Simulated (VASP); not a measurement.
# CeRh3C (Pm-3m) in VASP: reference runs

Aim: a first look at CeRh3C with PBE, on the cell as given and on a disturbed one.

Everything below comes from runs of VASP 6.6.1. Logs are shortened: lines on timing, memory, paths and dates and some standing lists are left out, and cuts for length are marked.

## (1) Starting point

The structure is cubic, space group Pm-3m (No. 221). The conventional cell has a = 4.229 Å, b = 4.229 Å, c = 4.229 Å, α = 90.00°, β = 90.00°, γ = 90.00°. Ce (site symmetry m-3m) is surrounded by 12 Rh at 2.99 Å. Around Rh (site symmetry 4/mmm) lie 2 C at 2.11 Å. C (site symmetry m-3m) has 6 Rh at 2.11 Å as nearest neighbours.

The cell is a database's computed one.

## (2) Single point, PBE, collinear spin, ferromagnetic start

INCAR reads:

```
PREC = Accurate
ENCUT = 520
EDIFF = 1E-7
ISMEAR = -1
SIGMA = 0.05
LREAL = F
LASPH = T
NELM = 150
ALGO = Normal
ISIF = 2
LWAVE = F
LCHARG = T
ISPIN = 2
MAGMOM = 1 0.6 0.6 0.6 0
LORBIT = 11
LMAXMIX = 6
GGA = PE
LELF = T
LVHAR = T
NBANDS = 42
```

KPOINTS reads:

```
regular mesh
0
Gamma
  6 6 6
```

POSCAR reads:

```
CeRh3C
1.0
    4.2285480000      0.0000000000      0.0000000000
    0.0000000000      4.2285480000      0.0000000000
    0.0000000000      0.0000000000      4.2285480000
Ce Rh C
1 3 1
Direct
    0.0000000000      0.0000000000      0.0000000000
    0.5000000000      0.0000000000      0.5000000000
    0.5000000000      0.5000000000      0.0000000000
    0.0000000000      0.5000000000      0.5000000000
    0.5000000000      0.5000000000      0.5000000000
```

Potentials or basis: VASP PAW PBE potentials, release 64 (Ce, Rh_pv, C).

On the command line:

```bash
> cat potpaw_PBE.64/Ce/POTCAR potpaw_PBE.64/Rh_pv/POTCAR potpaw_PBE.64/C/POTCAR > POTCAR
> mpirun -np 1 vasp_std > vasp.out
```

OUTCAR:

```text
PREC = Accurate
   ENCUT = 520
   EDIFF = 1E-7
   ISMEAR = -1
   LREAL = F
   LASPH = T
   NELM = 150
   ISIF = 2
   ISPIN = 2
   LORBIT = 11
   GGA = PE

 ion  position               nearest neighbor table
   1  0.000  0.000  0.000-   2 2.99   3 2.99   4 2.99   2 2.99   4 2.99   3 2.99   4 2.99   4 2.99
                             2 2.99   3 2.99   2 2.99   3 2.99
   2  0.500  0.000  0.500-   5 2.11   5 2.11   4 2.99   1 2.99   1 2.99   3 2.99   3 2.99   4 2.99
                             3 2.99   3 2.99   1 2.99   4 2.99   1 2.99   4 2.99
   3  0.500  0.500  0.000-   5 2.11   5 2.11   4 2.99   1 2.99   2 2.99   4 2.99   2 2.99   1 2.99
                             2 2.99   2 2.99   1 2.99   4 2.99   4 2.99   1 2.99
   4  0.000  0.500  0.500-   5 2.11   5 2.11   3 2.99   1 2.99   1 2.99   3 2.99   1 2.99   2 2.99
                             1 2.99   2 2.99   3 2.99   2 2.99   3 2.99   2 2.99
   5  0.500  0.500  0.500-   2 2.11   3 2.11   4 2.11   3 2.11   2 2.11   4 2.11

  LATTYP: Found a simple cubic cell.
 ALAT       =     4.2285480000

  Lattice vectors:

 A1 = (   4.2285480000,   0.0000000000,   0.0000000000)
 A2 = (   0.0000000000,   4.2285480000,   0.0000000000)
 A3 = (   0.0000000000,   0.0000000000,   4.2285480000)

Analysis of symmetry for initial positions (statically):
=====================================================================
 Subroutine PRICEL returns:
 Original cell was already a primitive cell.

 Routine SETGRP: Setting up the symmetry group for a
 simple cubic supercell.

 Subroutine GETGRP returns: Found 48 space group operations
 (whereof 48 operations were pure point group operations)
 out of a pool of 48 trial point group operations.

The static configuration has the point symmetry O_h .

Analysis of symmetry for dynamics (positions and initial velocities):
=====================================================================
 Subroutine PRICEL returns:
 Original cell was already a primitive cell.

 Routine SETGRP: Setting up the symmetry group for a
 simple cubic supercell.

 Subroutine GETGRP returns: Found 48 space group operations
 (whereof 48 operations were pure point group operations)
 out of a pool of 48 trial point group operations.

The dynamic configuration has the point symmetry O_h .

Analysis of structural, dynamic, and magnetic symmetry:
=====================================================================
 Subroutine PRICEL returns:
 Original cell was already a primitive cell.

 Routine SETGRP: Setting up the symmetry group for a
 simple cubic supercell.

 Subroutine GETGRP returns: Found 48 space group operations
 (whereof 48 operations were pure point group operations)
 out of a pool of 48 trial point group operations.

The overall configuration has the point symmetry O_h .

 Subroutine INISYM returns: Found 48 space group operations
 (whereof 48 operations are pure point group operations),
 and found     1 'primitive' translations

----------------------------------------------------------------------------------------

                                     Primitive cell

  volume of cell :      75.6091

  direct lattice vectors                    reciprocal lattice vectors
     4.228548000  0.000000000  0.000000000     0.236487797  0.000000000  0.000000000
     0.000000000  4.228548000  0.000000000     0.000000000  0.236487797  0.000000000
     0.000000000  0.000000000  4.228548000     0.000000000  0.000000000  0.236487797

  length of vectors
     4.228548000  4.228548000  4.228548000     0.236487797  0.236487797  0.236487797

  position of ions in fractional coordinates (direct lattice)
     0.000000000  0.000000000  0.000000000
     0.500000000  0.000000000  0.500000000
     0.500000000  0.500000000  0.000000000
     0.000000000  0.500000000  0.500000000
     0.500000000  0.500000000  0.500000000

  ion indices of the primitive-cell ions
   primitive index   ion index
                 1           1
                 2           2
                 3           3
                 4           4
                 5           5

[... 48 lines left out ...]
   k-points           NKPTS =     20   k-points in BZ     NKDIM =     20   number of bands    NBANDS=     42
   number of dos      NEDOS =    301   number of ions     NIONS =      5
   total plane-waves  NPLWV =  32768
   dimension x,y,z NGX =    32 NGY =   32 NGZ =   32
   dimension x,y,z NGXF=    64 NGYF=   64 NGZF=   64
   ions per type =               1   3   1
   NGX,Y,Z   is equivalent  to a cutoff of  12.58, 12.58, 12.58 a.u.
   NGXF,Y,Z  is equivalent  to a cutoff of  25.16, 25.16, 25.16 a.u.
 SYSTEM =  unknown system
   PREC   = accura    normal or accurate (medium, high low for compatibility)
   ISTART =      0    job   : 0-new  1-cont  2-samecut
   ICHARG =      2    charge: 1-file 2-atom 10-const
   ISPIN  =      2    spin polarized calculation?
   LNONCOLLINEAR =      F non collinear calculations
   LSORBIT =      F    spin-orbit coupling
   LASPH  =      T    aspherical Exc in radial PAW
   ENCUT  =  520.0 eV  38.22 Ry    6.18 a.u.   7.86  7.86  7.86*2*pi/ulx,y,z
   NELM   =    150;   NELMIN=  2; NELMDL= -5     # of ELM steps
   EDIFF  = 0.1E-06   stopping-criterion for ELM
   LREAL  =      F    real-space projection
   EDIFFG = 0.1E-05   stopping-criterion for IOM
   NSW    =      0    number of steps for IOM
   IBRION =     -1    ionic relax: 0-MD 1-quasi-New 2-CG
   NFREE  =      0    steps in history (QN), initial steepest desc. (CG)
   ISIF   =      2    stress and relaxation
   ISYM   =      2    0-nonsym 1-usesym 2-fastsym
   POTIM  = 0.5000    time-step for ionic-motion
   TEBEG  =    0.0;   TEEND  =   0.0 temperature during run
   PSTRESS=    0.0 pullay stress
   NELECT =      61.0000    total number of electrons
   NUPDOWN=      -1.0000    fix difference up-down
   EMIN   =  10.00;   EMAX   =-10.00  energy-range for DOS
   EFERMI =   0.00;   METHOD = LEGACY
   ISMEAR =    -1;   SIGMA  =   0.05  broadening in eV -4-tet -1-fermi 0-gaus
   EFERMI_NEDOS =   21; number of points for ismear=-14 and -15
   IALGO  =     38    algorithm
   IMIX   =      4    mixing-type and parameters
     AMIX     =   0.40;   BMIX     =  1.00
     AMIX_MAG =   1.60;   BMIX_MAG =  1.00
  volume/ion in A,a.u.               =      15.12       102.05
  Fermi-wavevector in a.u.,A,eV,Ry     =   1.524030  2.879999 31.601808  2.322667
  Thomas-Fermi vector in A             =   2.632393
   LORBIT       =     11    0 simple, 1 ext, 2 COOP (PROOUT), +10 PAW based schemes
   GGA     = PE    functional components
   LHFCALC =     F    Hartree Fock is set to
   AEXX    =    0.0000 exact exchange contribution
   IVDW    =     0    specifies the selected vdW correction
   LEPSILON=     F    determine dielectric tensor
   LRPA    =     F    only Hartree local field effects (RPA)
 spin polarized calculation
  energy-cutoff  :      520.00
  volume of cell :       75.61
 maximum number of plane-waves:      2054
 NGX is ok and might be reduce to    32
   NGX = 15   NGY = 15   NGZ = 15

 number of electron      60.9999957 magnetization      -0.0033717

 number of electron      60.9999957 magnetization       0.0021013

 Free energy of the ion-electron system (eV)
  ---------------------------------------------------
  ext. energy  EPLUGINS =         0.00000000
  ---------------------------------------------------
  free energy    TOTEN  =       -38.76303621 eV

  energy without entropy =      -38.66996155  energy(sigma->0) =      -38.71649888

 E-fermi :  10.7573     XC(G=0): -12.8137

 val. band max:       10.7542679135   @ k =   0.5000   0.1667   0.0000
 cond. band min:      10.7669628492   @ k =   0.5000   0.5000   0.0000
 fundamental gap:      0.0126949357
 Fermi energy:        10.7572946709

 spin component 1

 k-point     1 :       0.0000    0.0000    0.0000
  band No.  band energies     occupation
      1     -36.2793      1.00000
      2     -36.2793      1.00000
      3     -36.2793      1.00000
      4     -35.8474      1.00000
      5     -35.8474      1.00000
      6     -35.8474      1.00000
[... 889 lines left out ...]
     41      12.8794      0.00000
     42      12.8794      0.00000
 Fermi energy:        10.7572946709

 spin component 2

 k-point     1 :       0.0000    0.0000    0.0000
  band No.  band energies     occupation
      1     -36.2792      1.00000
      2     -36.2792      1.00000
      3     -36.2792      1.00000
      4     -35.8473      1.00000
      5     -35.8473      1.00000
      6     -35.8473      1.00000
[... 889 lines left out ...]
     41      12.8796      0.00000
     42      12.8796      0.00000

------------------------ aborting loop because EDIFF is reached ----------------------------------------

  FORCE on cell =-STRESS in cart. coord.  units (eV):
  Direction    XX          YY          ZZ          XY          YZ          ZX
  --------------------------------------------------------------------------------------
  -------------------------------------------------------------------------------------
  Total       -0.7120991     -0.7120991     -0.7120991     -0.0000000     -0.0000000     -0.0000000
  in kB      -15.0895827    -15.0895827    -15.0895827     -0.0000000     -0.0000000     -0.0000000
  external PRESSURE =     -15.0895827 kB  Pullay stress =       0.0000000 kB

 VOLUME and BASIS-vectors are now :
 -----------------------------------------------------------------------------
  energy-cutoff  :      520.00
  volume of cell :       75.61
      direct lattice vectors                 reciprocal lattice vectors
     4.228548000  0.000000000  0.000000000     0.236487797  0.000000000  0.000000000
     0.000000000  4.228548000  0.000000000     0.000000000  0.236487797  0.000000000
     0.000000000  0.000000000  4.228548000     0.000000000  0.000000000  0.236487797

 POSITION                                       TOTAL-FORCE (eV/Angst)
 -----------------------------------------------------------------------------------
      0.00000      0.00000      0.00000         0.000000      0.000000      0.000000
      2.11427      0.00000      2.11427         0.000000      0.000000      0.000000
      2.11427      2.11427      0.00000         0.000000      0.000000      0.000000
      0.00000      2.11427      2.11427         0.000000      0.000000      0.000000
      2.11427      2.11427      2.11427         0.000000      0.000000      0.000000
 -----------------------------------------------------------------------------------
    total drift:                                0.000000     -0.000000     -0.000000

  FREE ENERGIE OF THE ION-ELECTRON SYSTEM (eV)
  ---------------------------------------------------
  free  energy   TOTEN  =       -38.7630362069 eV

  energy  without entropy=      -38.6699615524  energy(sigma->0) =      -38.71649888

 total charge

# of ion       s       p       d       f       tot
--------------------------------------------------
    1        2.078   5.694   0.935   1.022   9.729
    2        0.364   6.243   7.263   0.000  13.870
    3        0.364   6.243   7.263   0.000  13.870
    4        0.364   6.243   7.263   0.000  13.870
    5        0.863   1.419   0.000   0.000   2.282
--------------------------------------------------
tot          4.033  25.843  22.725   1.022  53.622

 magnetization (x)

# of ion       s       p       d       f       tot
--------------------------------------------------
    1       -0.000  -0.000   0.000   0.002   0.002
    2        0.000   0.000   0.000   0.000   0.000
    3        0.000   0.000   0.000   0.000   0.000
    4        0.000   0.000   0.000   0.000   0.000
    5        0.000   0.000   0.000   0.000   0.000
--------------------------------------------------
tot          0.000   0.000   0.000   0.002   0.002
```

Run time: 3.5 min. Hardware: 1 thread of Intel Xeon 6975P-C (Granite Rapids), shared host; peak memory 0.28 GiB.

Results:

* Free energy: -38.7630 eV
* Pressure: -1.5 GPa
* Band gap on the k mesh: none (metal or under the smearing width)
* Net moment: 0.00 μB per cell
* Valence electrons inside the program's atomic spheres: Ce 9.73; Rh 13.87; C 2.28

Caveat: the magnetic or orbital state may not be the lowest; spin-orbit coupling is left out, which moves the levels of the heavy elements; without U or exact exchange the f levels are misplaced, which can close gaps and shift moments and volumes. The state reached can hang on the start; a lower one may exist.

## (3) Single point, PBE, collinear spin, ferromagnetic start (atoms moved at random, drawn with an rms of 0.05 Å)

INCAR reads:

```
SYSTEM = CeRh3C
  PREC = Accurate
  ENCUT = 520
  EDIFF = 1E-7
  ISMEAR = -1
  SIGMA = 0.05
  LREAL = .False.
  LASPH = .True.
  NELM = 150
  ALGO = Normal
  ISIF = 2
  LWAVE = .False.
  LCHARG = .False.
  ISPIN = 2
  MAGMOM = 1 0.6 0.6 0.6 0
  LORBIT = 11
  LMAXMIX = 6
  GGA = PE
  NBANDS = 42
```

KPOINTS reads:

```
regular mesh
0
Gamma
  6 6 6
  0 0 0
```

POSCAR reads:

```
CeRh3C
1.0
    4.2285480000      0.0000000000      0.0000000000
    0.0000000000      4.2285480000      0.0000000000
    0.0000000000      0.0000000000      4.2285480000
Ce Rh C
1 3 1
Direct
   -0.0048730000      0.0052050000     -0.0014770000
    0.5116530000      0.0011300000      0.4982550000
    0.5025490000      0.4983840000      0.0012320000
   -0.0112400000      0.5098060000      0.4904780000
    0.4912210000      0.4987610000      0.4979390000
```

Potentials or basis: VASP PAW PBE potentials, release 64 (Ce, Rh_pv, C).

On the command line:

```bash
> cat potpaw_PBE.64/Ce/POTCAR potpaw_PBE.64/Rh_pv/POTCAR potpaw_PBE.64/C/POTCAR > POTCAR
> mpirun -np 1 vasp_std > vasp.out
```

It took 26 min on 1 thread of Intel Xeon 6975P-C (Granite Rapids), shared host; peak memory 0.63 GiB.

Results (log left out):

| Quantity | Value |
| --- | --- |
| Free energy | -38.7453 eV |
| Pressure | -1.3 GPa |
| Largest force | 0.287 eV/Å |
| Band gap on the k mesh | none (metal or under the smearing width) |
| Net moment | 0.00 μB per cell |
| Valence electrons inside the program's atomic spheres | Ce 9.73; Rh 13.87; C 2.28 |

Forces on the atoms (eV/Å):
```
Ce   0.205 -0.041 -0.077
Rh  -0.246 -0.009  0.004
Rh  -0.088  0.101 -0.134
Rh   0.240 -0.093  0.127
C   -0.110  0.042  0.080
```

Stress tensor (GPa, compression positive):
```
-1.16 -0.20  0.09
-0.20 -1.32  0.01
 0.09  0.01 -1.50
```

Levels at points of the mesh, in eV from the Fermi level:
Spin up:
```tsv
k point	band 28	band 29	band 30	band 31	band 32	band 33
(0.00, 0.00, 0.00)	-1.90	-0.57	-0.52	-0.51	-0.50	0.08
(0.50, 0.00, 0.00)	-1.97	-1.54	-0.51	0.12	0.13	0.33
(0.00, 0.50, 0.00)	-1.99	-1.56	-0.54	0.12	0.14	0.31
(0.00, 0.00, 0.50)	-1.99	-1.54	-0.56	0.14	0.16	0.31
(0.50, 0.50, 0.00)	-2.07	-1.83	-1.40	0.01	0.02	0.31
(0.00, 0.50, 0.50)	-2.08	-1.77	-1.38	0.01	0.02	0.31
(0.50, 0.00, 0.50)	-2.07	-1.84	-1.40	0.02	0.02	0.31
(0.50, 0.50, 0.50)	-0.70	-0.69	0.08	0.08	0.09	0.16
```
Spin down:
| k point | band 27 | band 28 | band 29 | band 30 | band 31 | band 32 | band 33 | band 34 |
| --- | --- | --- | --- | --- | --- | --- | --- | --- |
| (0.00, 0.00, 0.00) | -1.98 | -1.90 | -0.57 | -0.52 | -0.51 | -0.50 | 0.08 | 0.09 |
| (0.50, 0.00, 0.00) | -2.02 | -1.97 | -1.54 | -0.51 | 0.12 | 0.13 | 0.33 | 0.34 |
| (0.00, 0.50, 0.00) | -2.02 | -1.99 | -1.56 | -0.54 | 0.12 | 0.14 | 0.31 | 0.31 |
| (0.00, 0.00, 0.50) | -2.02 | -1.99 | -1.54 | -0.56 | 0.14 | 0.17 | 0.31 | 0.31 |
| (0.50, 0.50, 0.00) | -2.17 | -2.07 | -1.83 | -1.40 | 0.01 | 0.02 | 0.31 | 0.35 |
| (0.00, 0.50, 0.50) | -2.23 | -2.08 | -1.77 | -1.38 | 0.01 | 0.02 | 0.31 | 0.34 |
| (0.50, 0.00, 0.50) | -2.13 | -2.07 | -1.84 | -1.40 | 0.02 | 0.02 | 0.31 | 0.35 |
| (0.50, 0.50, 0.50) | -0.71 | -0.70 | -0.69 | 0.08 | 0.08 | 0.09 | 0.16 | 0.20 |

Caveat: the magnetic or orbital state may not be the lowest; spin-orbit coupling is left out, which moves the levels of the heavy elements; without U or exact exchange the f levels are misplaced, which can close gaps and shift moments and volumes. The state reached can hang on the start; a lower one may exist.
